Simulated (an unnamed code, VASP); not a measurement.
## NaH: VASP beside the unnamed code

One calculation is typed for both programs; each brings its own data sets and cutoff. How far apart do they land? The cell comes out of the VASP series on this material, whose earlier steps may have relaxed, scaled or displaced it; both programs get it as it stands.

Main program and level: unnamed code; plane waves, with VASP 6.6.1 beside it; relaxation of cell and atoms at PBEsol and relaxation of cell and atoms at PBE.

**1. Starting point**

The structure is cubic, space group Fm-3m (No. 225). The conventional cell has a = 4.788 Å, b = 4.788 Å, c = 4.788 Å, α = 90.00°, β = 90.00°, γ = 90.00°. Na has 6 H at 2.39 Å nearest. Nearest to H lie 6 Na at 2.39 Å. Farther neighbours are not listed.

**2. The unnamed code: relaxation of cell and atoms, PBEsol**

The unnamed code runs on its default PAW (the set named soft_2) files.

The relaxed volume is the usual yardstick between codes: its relative difference is about their pressure difference at one cell divided by the bulk modulus.

File input.yaml:

```yaml
crystal:
  lattice:
    - [0.0, 2.3937711374, 2.3937711374]
    - [2.3937711374, 0.0, 2.3937711374]
    - [2.3937711374, 2.3937711374, 0.0]
  atoms:
    - { symbol: Na, position: [0.0, 0.0, 0.0] }
    - { symbol: H, position: [0.5, 0.5, 0.5] }
hamiltonian:
  xc: pbesol
  pseudopotentials: { kind: paw }
kpoints:
  mp_grid: { grid: [8, 8, 8] }
scf:
  occupations: { method: gaussian, width: 0.03 }
relax:
  f_tol: 0.01
  max_steps: 60
  cell: { stress_tol: 0.05 }
output:
  forces: true
  stress: true
```

Run with:

```console
dft run input.yaml --threads 4 --pin off --max-ram 9216MiB --backend cpu --events-out ev --progress --plain --runs-dir out
```

Numbers of over 12 decimals in the logs are rounded to 6 here.

Output:

```text
Engine: dft, aarch64-unknown-linux-gnu
Pseudopotentials: kind: paw
Pseudopotential: Na, paw, valence charge 9, recommended cutoff 420 eV (normal), Na.paw
Pseudopotential: H, paw, valence charge 1, recommended cutoff 420 eV (normal), H.paw
Functional definition: PBEsol
  exchange = pbesol_x
  correlation = pbesol_c
Crystal: 2 atoms, lattice volume = 27.433 Å³
Basis set: ecut = 420 eV, 537 PW (Γ), exchange–correlation on 48×48×48 points (8 copies of the dense FFT grid, shifted against one another)
Bands: 9, of which v1, the nominal top of the filled ones, is band 5 counted from 1 (4 counted from 0)
Symmetry: 48 space group operations
Space group: Fm-3m (ITA 225), of the structure as read, at distance tolerance 3.0e-5 Å
k-points: 29 of 512
Non-local potential: Na, projectors of the file, l = 0: 3, l = 1: 2, l = 2: 1
Non-local potential: H, projectors of the file, l = 0: 2, l = 1: 1
PAW form: soft (Blöchl's): semilocal exchange-correlation on the pseudo side does not see the compensation charge
PAW frozen core: Na, regenerated for the run's functional, and the local potential with it (the file was generated under x = pbe(κ = 0.804, μ = 0.219515), c = pbe(β = 0.066725))
PAW one-centre angular grid: Na, 110 points (default); XC on 64 Gauss nodes
PAW one-centre angular grid: H, 110 points (default); XC on 64 Gauss nodes
Initial density: superposition of atomic densities (neutral atoms: chi_scale 0, normalization atom), corrected by the library's trained network
Initial wavefunctions: pseudopotential atomic-orbital guess
Functional: x = pbesol(κ = 0.804, μ = 0.123457), c = pbesol(β = 0.046)
SCF iter   1: F=—  HF=-1491.914737 eV  |F-HF|=—  |Δ(HF+E_count)|=         —  Δρ=6.63e-3  dr2=1.03e-2  ethr=1.77e-3  ⟨swp⟩=5.8  Hψ=1744  notcnv=0
preconditioner: auto → none  [insulator: Δε(μ)=3.512 eV  Ē_g=11.109 eV  σ=0.030 eV  W_gap=1.00  n_scr=8 (ndim 8)  ℏωp=10.0 eV  f_vac=0.000  D(μ)=0.00/eV (n_scr^D=0)  ε∞_Penn≈1.8]
SCF iter   2: F=—  HF=-1491.910857 eV  |F-HF|=—  |Δ(HF+E_count)|=   3.88e-3  Δρ=1.92e-3  dr2=9.22e-4  ethr=1.03e-4  ⟨swp⟩=2.0  Hψ=582  notcnv=0
SCF iter   3: F=—  HF=-1491.910574 eV  |F-HF|=—  |Δ(HF+E_count)|=   2.83e-4  Δρ=8.90e-5  dr2=1.20e-6  ethr=9.22e-6  ⟨swp⟩=2.0  Hψ=289  notcnv=0
SCF iter   4: F=—  HF=-1491.910568 eV  |F-HF|=—  |Δ(HF+E_count)|=   5.96e-6  Δρ=2.87e-5  dr2=1.20e-7  ethr=1.20e-8  ⟨swp⟩=2.0  Hψ=298  notcnv=0
iter 5 did not close the SCF: its close was put off for the readings that it lacked (scf_convergence_deferred on its scf_iter line)
SCF iter   5: F=-1491.910568 eV  HF=-1491.910568 eV  |F-HF|=7.24e-10  |Δ(HF+E_count)|=   3.10e-7  Δρ=4.85e-6  dr2=5.61e-9  ethr=1.20e-9  ⟨swp⟩=3.0  Hψ=406  notcnv=0
SCF iter   6: F=-1491.910568 eV  HF=-1491.910568 eV  |F-HF|=1.36e-11  |Δ(HF+E_count)|=  3.59e-10  Δρ=3.47e-7  dr2=1.01e-11  ethr=5.61e-11  ⟨swp⟩=1.9  Hψ=783  notcnv=0
SCF 1 converged in 6 iterations: F = -1491.910568 eV  dr2 = 1.01e-11
  greatest PAW one-centre occupation: 0.999 electrons in one spin orbital (limit 2), on the Na atom at site 0 (counted from 0), in its partial waves of l = 0
relax step   1: F+E_penalty+E_count = -1491.91056823 eV  Δ(F+E_penalty+E_count) = +0.000e0 eV  max|allowed force component| = 5.845e-31 eV/Å  Δτ_max = 0.0000 Å  P = +0.063 GPa  Ω = 27.433 Å³  (6 SCF iters, dr2 threshold 1.00e-7 eV, accepted)
[...]
relax step   2: F+E_penalty+E_count = -1491.91055782 eV  Δ(F+E_penalty+E_count) = +1.040e-5 eV  max|allowed force component| = 1.315e-31 eV/Å  Δτ_max = 0.0000 Å  P = +0.007 GPa  Ω = 27.497 Å³  energy of the carried Pulay correction = -2.436e-5 eV  (3 SCF iters, dr2 threshold 1.01e-8 eV, accepted)
[...]
relax step   3: F+E_penalty+E_count = -1491.91058832 eV  Δ(F+E_penalty+E_count) = -3.049e-5 eV  max|allowed force component| = 3.431e-31 eV/Å  Δτ_max = 0.0000 Å  P = +0.008 GPa  Ω = 27.497 Å³  stress off target by 7.52e-3 GPa  SCF on the basis re-selected at this cell (its energy is not comparable with the rows above)  (4 SCF iters)
basis re-selected at this cell: Δ(F+E_penalty+E_count) = -3.049e-5 eV, ΔP = +0.000 GPa vs the last step (what re-selecting the basis moved, of the pressure what is left beyond the Pulay correction that the steps carried, after the strain that the cell walked since its last selection, with what the two solves' SCF thresholds leave and, on support functions, any second-order correction that the steps lacked; it is no m [...]
SCF converged after 4 iterations
Free energy (F): -1491.910588 eV
Harris-Foulkes:  -1491.910588 eV  (|F-HF|=2.27e-12)
Internal energy: -1491.910588 eV  (E = F + TS)
E sigma→0 (E₀):  -1491.910588 eV
Fermi energy:    2.781750 eV
--- Per-component energies (eV) ---
  E_band       = -224.448345
  E_kinetic    = 133.887423
  E_local      = -1320.284171  (includes V_loc(G=0)·N_el)
  E_nonlocal   = 117.281318
  E_hartree    = 472.587723
  E_xc         = -47.214407
  E_vxc        = -61.147004  (∫ρ·V_xc dr)
  E_paw        = -253.790632  (= ΣΔE_a)
  E_vpaw       = -39.360452  (= ΣTr[D̂ρ^β])
  E_aug_tail   = -0.000911  (compensation charges beyond the density's cutoff)
  E_ewald      = -594.431624
  E_core_change = 0.054694  (= ΣΔE_core)
  E_smearing   = -0.000000  (= −TS)
  E_closure    = 0.000000  (closes the sum)
  Σ components = -1491.910588   (vs F -1491.910588, Δ=0.00e0)
--- Forces (eV/Å), atoms counted from 1 ---
  atom   1  Na    -0.00000000     0.00000000     0.00000000
  atom   2  H      0.00000000    -0.00000000    -0.00000000
  max |Σ_I F_I| component: 5.63e-31 eV/Å
--- Stress (GPa, compression-positive) ---
        0.007524       0.000000       0.000000
        0.000000       0.007524       0.000000
        0.000000       0.000000       0.007524
  P = ⅓ Tr σ = 0.0075 GPa (0.075 kbar)
--- Relaxed structure (2 steps of the walk, 2 accepted, 1 SCFs on fresh bases) ---
  F+E_penalty+E_count = -1491.91058832 eV   max|allowed force component| = 3.431e-31 eV/Å   (the final SCF, on the basis selected at the relaxed cell)
  cell:  # Å, volume = 27.4968 Å³
    - [0, 2.395618, 2.395618]
    - [2.395618, 0, 2.395618]
    - [2.395618, 2.395618, 0]
  atoms:
    - { symbol: Na, position: [0, 0, 0] }
    - { symbol: H, position: [0.5, 0.5, 0.5] }
```

Elapsed: 1.2 s, on 4 threads of Arm Neoverse V1, shared host; peak memory 0.26 GiB; 2.3 s of CPU time.

**3. VASP: relaxation of cell and atoms, PBEsol**

The same cell, functional, mesh and smearing now go to VASP, with its own data sets and cutoff.

Lines of VASP's logs that name or quote its potential files are left out.

File INCAR:

```
SYSTEM = NaH
PREC = Accurate
ENCUT = 450
EDIFF = 1E-06
NELM = 100
ISMEAR = 0
SIGMA = 0.03
LREAL = .FALSE.
ALGO = Normal
GGA = PS
NBANDS = 10
LORBIT = 11
LWAVE = .FALSE.
LCHARG = .FALSE.
KPAR = 4
IBRION = 2
NSW = 50
ISIF = 3
EDIFFG = -0.006
```

File POSCAR:

```
NaH
1.0
    0.0000000000      2.3937711374      2.3937711374
    2.3937711374      0.0000000000      2.3937711374
    2.3937711374      2.3937711374      0.0000000000
Na H
1 1
Direct
    0.0000000000      0.0000000000      0.0000000000
    0.5000000000      0.5000000000      0.5000000000
```

File KPOINTS:

```
Automatic mesh
0
Gamma
8 8 8
0 0 0
```

PAW data sets: Na_pv and H (PBE family, release 64).

Run with:

```console
mpirun -np 4 vasp_std
```

Output:

```text
[banner, memory and clock lines left out]
running    4 mpi-ranks, on    1 nodes
 distrk:  each k-point on    1 cores,    4 groups
 distr:  one band on    1 cores,    1 groups

 POSCAR found type information on POSCAR NaH
 POSCAR found :  2 types and       2 ions
|                                                                             |
|               ----> ADVICE to this user running VASP <----                  |
|                                                                             |
|     You enforced a specific xc type in the INCAR file but a different       |
|     [... a line on the potential file left out ...]
|     I HOPE YOU KNOW WHAT YOU ARE DOING!                                     |
|                                                                             |

 LDA part: xc-table for (Slater+PW92), standard interpolation
 POSCAR, INCAR and KPOINTS ok, starting setup
 FFT: planning ... GRIDC
 FFT: planning ... GRID_SOFT
 FFT: planning ... GRID
 WAVECAR not read
 entering main loop
       N       E                     dE             d eps       ncg     rms          rms(c)
DAV:   1     0.292971724843E+02    0.29297E+02   -0.44145E+03   584   0.760E+02
DAV:   2    -0.450426576068E+01   -0.33801E+02   -0.33413E+02   604   0.172E+02
DAV:   3    -0.545722263925E+01   -0.95296E+00   -0.95193E+00   710   0.297E+01
DAV:   4    -0.546308877765E+01   -0.58661E-02   -0.58657E-02   670   0.235E+00
DAV:   5    -0.546314707510E+01   -0.58297E-04   -0.58297E-04   656   0.237E-01    0.292E+00
DAV:   6    -0.516523864983E+01    0.29791E+00   -0.30154E-01   734   0.360E+00    0.136E+00
DAV:   7    -0.508277129200E+01    0.82467E-01   -0.27279E-01   632   0.250E+00    0.321E-01
DAV:   8    -0.508510692269E+01   -0.23356E-02   -0.68547E-03   642   0.108E+00    0.632E-02
DAV:   9    -0.508512474955E+01   -0.17827E-04   -0.61462E-04   724   0.328E-01    0.169E-02
DAV:  10    -0.508511624833E+01    0.85012E-05   -0.33276E-05   648   0.455E-02    0.281E-03
DAV:  11    -0.508511718302E+01   -0.93469E-06   -0.12517E-06   644   0.684E-03
   1 F= -.50851172E+01 E0= -.50851172E+01  d E =-.508512E+01
 curvature:   0.00 expect dE= 0.000E+00 dE for cont linesearch  0.000E+00
 trial: gam= 0.00000 g(F)=  0.205E-63 g(S)=  0.764E-04 ort = 0.000E+00 (trialstep = 0.100E+01)
 search vector abs. value=  0.764E-04
 bond charge predicted
       N       E                     dE             d eps       ncg     rms          rms(c)
DAV:   1    -0.508538565926E+01   -0.26941E-03   -0.64439E-03   630   0.144E+00    0.101E-01
DAV:   2    -0.508523533691E+01    0.15032E-03   -0.16028E-04   642   0.232E-01    0.514E-02
DAV:   3    -0.508518011481E+01    0.55222E-04   -0.79795E-05   644   0.158E-01    0.496E-03
DAV:   4    -0.508517582191E+01    0.42929E-05   -0.31151E-06   604   0.322E-02    0.644E-04
DAV:   5    -0.508517572947E+01    0.92440E-07   -0.25949E-08   306   0.238E-03
   2 F= -.50851757E+01 E0= -.50851757E+01  d E =-.585465E-04
 trial-energy change:   -0.000059  1 .order   -0.000056   -0.000076   -0.000035
 step:   1.8379(harm=  1.8379)  dis= 0.00000  next Energy=    -5.085187 (dE=-0.702E-04)
 bond charge predicted
       N       E                     dE             d eps       ncg     rms          rms(c)
DAV:   1    -0.508535332411E+01   -0.17750E-03   -0.45469E-03   630   0.121E+00    0.846E-02
DAV:   2    -0.508524820246E+01    0.10512E-03   -0.11254E-04   634   0.195E-01    0.431E-02
DAV:   3    -0.508520891609E+01    0.39286E-04   -0.56072E-05   634   0.132E-01    0.416E-03
DAV:   4    -0.508520575762E+01    0.31585E-05   -0.21993E-06   530   0.271E-02    0.534E-04
DAV:   5    -0.508520569039E+01    0.67230E-07   -0.19782E-08   296   0.201E-03
   3 F= -.50852057E+01 E0= -.50852057E+01  d E =-.885074E-04
 curvature:  -0.92 expect dE=-0.310E-05 dE for cont linesearch -0.310E-05
 trial: gam=-0.16600 g(F)=  0.459E-61 g(S)=  0.338E-05 ort = 0.161E-04 (trialstep = 0.117E+01)
 search vector abs. value=  0.149E-06
 reached required accuracy - stopping structural energy minimisation
```

OUTCAR, selected parts (step 3):

```text
ion  position               nearest neighbor table
   1  0.000  0.000  0.000-
   2  0.500  0.500  0.500-

  LATTYP: Found a face centered cubic cell.
 ALAT       =     4.7875422748

 Subroutine GETGRP returns: Found 48 space group operations
 (whereof 48 operations were pure point group operations)

The static configuration has the point symmetry O_h .

 Found     29 irreducible k-points:

   k-points           NKPTS =     29   k-points in BZ     NKDIM =     29   number of bands    NBANDS=     10

   dimension x,y,z NGX =    24 NGY =   24 NGZ =   24
   dimension x,y,z NGXF=    48 NGYF=   48 NGZF=   48

   ENCUT  =  450.0 eV  33.07 Ry    5.75 a.u.   5.86  5.86  5.86*2*pi/ulx,y,z

   NELECT =       8.0000    total number of electrons

 k-points in reciprocal lattice and weights: Automatic mesh
   0.00000000  0.00000000  0.00000000       0.002
   0.12500000  0.00000000  0.00000000       0.016
   0.25000000  0.00000000  0.00000000       0.016
   0.37500000  0.00000000  0.00000000       0.016
   0.50000000  0.00000000  0.00000000       0.008
   0.12500000  0.12500000  0.00000000       0.012
   0.25000000  0.12500000  0.00000000       0.047
   0.37500000  0.12500000  0.00000000       0.047
   0.50000000  0.12500000  0.00000000       0.047
[...]
-0.37500000  0.50000000  0.12500000       0.023
  -0.25000000  0.50000000  0.25000000       0.012

 average (electrostatic) potential at core
       1 -48.6414       2 -33.6290

 E-fermi :  -0.7259

 k-point     1 :       0.0000    0.0000    0.0000
  band No.  band energies     occupation
      1     -22.9335      2.00000
      2     -22.9334      2.00000
      3     -22.9334      2.00000
      4      -4.8065      2.00000
      5       9.7133      0.00000
      6      14.6481      0.00000
      7      14.6481      0.00000
      8      14.6481      0.00000
      9      15.6776      0.00000
    ...

 k-point     2 :       0.1250    0.0000    0.0000
  band No.  band energies     occupation
      1     -22.9493      2.00000
      2     -22.9352      2.00000
      3     -22.9352      2.00000
      4      -4.5271      2.00000
      5       8.7553      0.00000
      6      12.0211      0.00000
      7      13.8751      0.00000
      8      13.8751      0.00000
      9      16.6075      0.00000
    ...

 k-point     3 :       0.2500    0.0000    0.0000
  band No.  band energies     occupation
      1     -22.9878      2.00000
      2     -22.9398      2.00000
      3     -22.9398      2.00000
      4      -3.7328      2.00000
      5       6.2722      0.00000
      6      10.5943      0.00000
      7      13.0793      0.00000
      8      13.0793      0.00000
      9      16.5846      0.00000
    ...

  Total       -0.0068297     -0.0068297     -0.0068297     -0.0000000      0.0000000      0.0000000
  in kB       -0.4006007     -0.4006007     -0.4006007     -0.0000000      0.0000000      0.0000000
  external PRESSURE =      -0.4006007 kB  Pullay stress =       0.0000000 kB

  energy-cutoff  :      450.00
  volume of cell :       27.31
      direct lattice vectors                 reciprocal lattice vectors
    -0.000000000  2.390322467  2.390322467    -0.209176798  0.209176798  0.209176798
     2.390322467 -0.000000000  2.390322467     0.209176798 -0.209176798  0.209176798
     2.390322467  2.390322467 -0.000000000     0.209176798  0.209176798 -0.209176798

 POSITION                                       TOTAL-FORCE (eV/Angst)
 -----------------------------------------------------------------------------------
      2.39032      2.39032     -0.00000         0.000000      0.000000      0.000000
      2.39032      2.39032      2.39032        -0.000000     -0.000000     -0.000000
 -----------------------------------------------------------------------------------
    total drift:                                0.000000      0.000000     -0.000000

  FREE ENERGIE OF THE ION-ELECTRON SYSTEM (eV)
  ---------------------------------------------------
  free  energy   TOTEN  =        -5.0852056904 eV

  energy  without entropy=       -5.0852056904  energy(sigma->0) =       -5.08520569

 reached required accuracy - stopping structural energy minimisation

 total charge
# of ion       s       p       d       tot
------------------------------------------
    1        0.064   5.993   0.000   6.057
    2        0.505   0.001   0.000   0.505
--------------------------------------------------
tot          0.569   5.993   0.000   6.562

[... 3 further parts left out ...]
```

The run keeps the 48 symmetry operations of its start, so it cannot find a distortion of lower symmetry.

**4. Differences**

Known differences besides the PAW data sets themselves: both relaxations stop at a tolerance, which leaves soft axes loose, and VASP keeps its plane-wave basis; the data sets hold 10 valence electrons in the unnamed code (default PAW (the set named soft_2) files) and 8 in VASP; the cutoff is 420 eV in the unnamed code and 450 eV in VASP; the unnamed code makes its cores anew for this functional, VASP keeps those of its PBE data sets; VASP leaves aspherical gradient terms in its spheres out (LASPH is not set), the unnamed code keeps them; the unnamed code adds a Pulay correction to the stress that steers its cell, VASP none. Total energies have different zeros and are not compared.

Compared:

| quantity | unnamed code | VASP | difference |
| --- | --- | --- | --- |
| volume (Å³) | 27.50 | 27.31 | +0.67 % |
| edge a after relaxation, in the typed setting (Å) | 3.388 | 3.380 | +0.22 % |

The walks stopped with 0.01 GPa left in the unnamed code and -0.04 GPa in VASP; each walk ends within a tolerance, so the volume difference is uncertain by about these residues over the bulk modulus, most in soft cells.

(Part 1 of 2 ends here.)

[Lines on the potential files, build, host, timing and source positions are cut from VASP's logs without a mark.]

[Logs are printed without paths, hosts, clocks, repeated set-up lines and the standing remarks that a program may print on its own settings, such as how far it seeks lower states.]

[Hosts, paths, dates, database ids (printed as entryN), source tags and the programs' standing remarks are cut or masked in the printed files.]
